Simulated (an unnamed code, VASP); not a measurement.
# HfN in two plane-wave programs, part 2 of 2

One calculation is typed for both programs; each brings its own data sets. How far apart do they land? The cell is taken from a series of runs on this material, whose earlier steps may have relaxed, scaled, displaced or heated it; both programs get it as it stands.

VASP 6.6.1 and the unnamed code.

So far: The structure; VASP: relaxation of cell and atoms, PBEsol; the unnamed code: relaxation of cell and atoms, PBEsol; Side by side.

## 5. The unnamed code: zone-centre phonons, PBEsol

Level of this step: the unnamed code beside VASP: Kohn-Sham DFT, plane waves, PBEsol (unnamed code).

Second derivatives magnify differences that forces hide, and they need a tight electronic threshold.

The cell is taken from a series of runs on this material, whose earlier steps may have relaxed, scaled, displaced or heated it; both programs get it as it stands.

input.yaml reads:

```yaml
crystal:
  lattice:
    - [0.0, 2.2485009366, 2.2485009366]
    - [2.2485009366, 0.0, 2.2485009366]
    - [2.2485009366, 2.2485009366, 0.0]
  atoms:
    - { symbol: Hf, position: [0.0, 0.0, 0.0] }
    - { symbol: "N", position: [0.5, 0.5, 0.5] }
kpoints:
  mp_grid: { grid: [20, 20, 20] }
hamiltonian:
  xc: pbesol
  pseudopotentials: { kind: nc, accuracy: standard }
scf:
  occupations: { method: methfessel_paxton, width: 0.2 }
output:
  eigenvalues: true
phonons:
  method: dfpt
```

Command:

```sh
$ dft run input.yaml --threads 4 --pin off --max-ram 7168MiB --backend cpu --events-out ev --progress --plain --runs-dir out
```

Numbers of over 12 decimals in the logs are rounded to 6 here.

What it wrote:

```text
[...]
Crystal: 2 atoms, lattice volume = 22.736 Å³
Basis set: ecut = 1142.878222 eV, 1989 PW (Γ), exchange–correlation on 72×72×72 points (8 copies of the dense FFT grid, shifted against one another)
Bands: 13, of which v1, the nominal top of the filled ones, is band 9 counted from 1 (8 counted from 0)
Symmetry: 48 space group operations
k-points: 641 of 8000 (irreducible under 8 space group operations, time reversal used)
[...]
k mesh reduced under 8 symmetry operations, with k and −k counted as one. Each operation leaves every solved perturbation unchanged. A smaller set is not used because it would not reduce the number of displacements times k-points to solve
  ASR residual: 6.040e-5 → 0.000e0 eV/Å²; symmetrization residual: 2.702e-7 eV/Å²
  ASR residual per site (eV/Å²): 3.27e-5 6.04e-5
  Γ frequencies (cm⁻¹): 0.00 0.00 0.00 502.89 502.89 502.89
  non-analytic LO–TO correction: not included (Born effective charges unavailable; polar crystals: no LO–TO splitting at Γ)
[key lines of the parts left out:]
SCF converged after 9 iterations
Free energy (F): -1819.294311 eV
Fermi energy:    18.874739 eV
```

It took 32 s on 4 threads of AMD EPYC 7R13 (Zen 3), shared host; peak memory 2.2 GiB.

## 6. VASP: zone-centre phonons, PBEsol

The same cell, functional, mesh and smearing now go to VASP, with its own data sets.

INCAR reads:

```
SYSTEM = HfN
PREC = Accurate
ENCUT = 600
EDIFF = 1E-08
NELM = 120
ISMEAR = 1
SIGMA = 0.2
LREAL = .FALSE.
ALGO = Normal
GGA = PS
NBANDS = 13
LASPH = .TRUE.
LORBIT = 11
LWAVE = .FALSE.
LCHARG = .FALSE.
ISIF = 2
IBRION = 8
GGA_COMPAT = .FALSE.
KPAR = 2
```

POSCAR reads:

```
HfN
1.0
    0.0000000000      2.2485009366      2.2485009366
    2.2485009366      0.0000000000      2.2485009366
    2.2485009366      2.2485009366      0.0000000000
Hf N
1 1
Direct
    0.0000000000      0.0000000000      0.0000000000
    0.5000000000      0.5000000000      0.5000000000
```

KPOINTS reads:

```
Automatic mesh
0
Gamma
20 20 20
0 0 0
```

PAW data sets: Hf_pv and N (PBE family, release 64).

Command:

```sh
$ mpirun -np 2 vasp_std
```

What it wrote:

```text
[banner, memory and clock lines left out]
running    2 mpi-ranks, on    1 nodes
[...]
[... a notice as in an earlier step ...]

 LDA part: xc-table for (Slater+PW92), standard interpolation
 POSCAR, INCAR and KPOINTS ok, starting setup
[...]
entering main loop
       N       E                     dE             d eps       ncg     rms          rms(c)
DAV:   1     0.423333542816E+02    0.42333E+02   -0.85891E+03  6680   0.122E+03
DAV:   2    -0.233327685803E+02   -0.65666E+02   -0.61507E+02  8719   0.269E+02
DAV:   3    -0.257102999856E+02   -0.23775E+01   -0.23610E+01  8181   0.430E+01
DAV:   4    -0.257220816071E+02   -0.11782E-01   -0.11777E-01  7374   0.334E+00
[...]
DAV:  14    -0.229940084413E+02    0.55802E-07   -0.34056E-08  8103   0.169E-03    0.629E-03
DAV:  15    -0.229940084635E+02   -0.22163E-07   -0.14224E-08  4963   0.118E-03    0.578E-04
DAV:  16    -0.229940084667E+02   -0.32092E-08   -0.20284E-09  3413   0.520E-04
   1 F= -.22994008E+02 E0= -.22993766E+02  d E =-.727661E-03
[...]
RMM:  13    -0.204510313649E+00    0.32005E-08   -0.16485E-07 27198   0.979E-06    0.171E-05
RMM:  14    -0.204510312695E+00    0.95425E-09   -0.11468E-07 24056   0.557E-06    0.229E-06
RMM:  15    -0.204510312996E+00   -0.30177E-09   -0.57908E-08 22776   0.342E-06    0.749E-07
 first order change of Fermi-energy   0.12615E-03
 force on displaced ion       1 direction 1 : -12.316   0.000   0.000
 Linear response progress:
  Degree of freedom:   2/  2
       N       E                     dE             d eps       ncg     rms          rms(c)
RMM:   1    -0.232344776230E+00   -0.23234E+00    0.16077E-01 36674   0.297E+00
RMM:   2    -0.229782626586E+00    0.25621E-02   -0.35984E-03 26251   0.459E-01    0.611E-01
RMM:   3    -0.230673082353E+00   -0.89046E-03   -0.51133E-04 23826   0.144E-01    0.340E-01
RMM:   4    -0.232099490181E+00   -0.14264E-02   -0.39538E-04 23669   0.128E-01    0.464E-02
[...]
RMM:  10    -0.232007432242E+00    0.82696E-07   -0.73206E-11 30521   0.240E-05    0.654E-05
RMM:  11    -0.232007373330E+00    0.58911E-07   -0.72747E-09 29858   0.639E-06    0.929E-06
RMM:  12    -0.232007377242E+00   -0.39114E-08   -0.54763E-09 24523   0.200E-06    0.515E-06
 first order change of Fermi-energy   0.77000E-04
 force on displaced ion       2 direction 1 : -12.312   0.000   0.000
 Linear response finished
```

OUTCAR, selected parts (step 6):

```text
  Total       -0.2030968     -0.2030968     -0.2030968      0.0000000      0.0000000      0.0000000
  in kB      -14.3121373    -14.3121373    -14.3121373      0.0000000      0.0000000      0.0000000
  external PRESSURE =     -14.3121373 kB  Pullay stress =       0.0000000 kB

 POSITION                                       TOTAL-FORCE (eV/Angst)
 -----------------------------------------------------------------------------------
      0.00000      0.00000      0.00000         0.000000      0.000000     -0.000000
      2.24850      2.24850      2.24850        -0.000000      0.000000      0.000000
 -----------------------------------------------------------------------------------
    total drift:                                0.000000      0.000000      0.000000

[... 1 part as in an earlier step ...]

[... 1 further part left out ...]
```

## 7. Side by side

What differs besides the data sets and the points named for the pairs above, as far as they apply: the data sets hold 17 valence electrons in the unnamed code (on norm-conserving files, of PseudoDojo where its log says so) and 15 in VASP. Total energies have different zeros and are not compared.

Compared:

| quantity | unnamed code | VASP | difference |
| --- | --- | --- | --- |
| optical mode 1 to 3 (cm⁻¹) | 502.9 | 507.8 | -0.97 % |

Modes are paired by rising frequency, not by their patterns, so a pair may set unlike modes beside each other; they are those without the splitting of longitudinal modes.

## 8. Results

```
difference in volume (relaxation of cell and atoms, PBEsol)                                                          : 0.50 %
r.m.s. difference of the optical zone-centre modes, each program's sorted by frequency (zone-centre phonons, PBEsol) : 4.9 cm⁻¹
difference in optical mode 1 to 3 (zone-centre phonons, PBEsol)                                                      : -1.0 %
```

What this shows: The difference in volume is 0.50 % (relaxation of cell and atoms, PBEsol), within the 1.2 % picked in this series as the mark of a large difference, as far as the stopping tolerances let one tell. The data sets hold unlike numbers of valence electrons (17 in the unnamed code and 15 in VASP), so part of the differences may come from the potentials. Among the rows given in per cent, the largest difference of the zone-centre phonons, PBEsol pair is in optical mode 1 to 3, -1.0 %. Such differences can come from data sets, numerical settings and the points named under the comparisons, not from the functional's error against experiment.

[Lines on the potential files, build, host, timing and source positions are cut from VASP's logs without a mark.]

[Logs are printed without paths, hosts, clocks, repeated set-up lines and the standing remarks that a program may print on its own settings, such as how far it seeks lower states.]

[Hosts, paths, dates, database ids (printed as entryN), source tags and the programs' standing remarks are cut or masked in the printed files.]

[VASP runs that did not converge can be left out without a line of their own.]
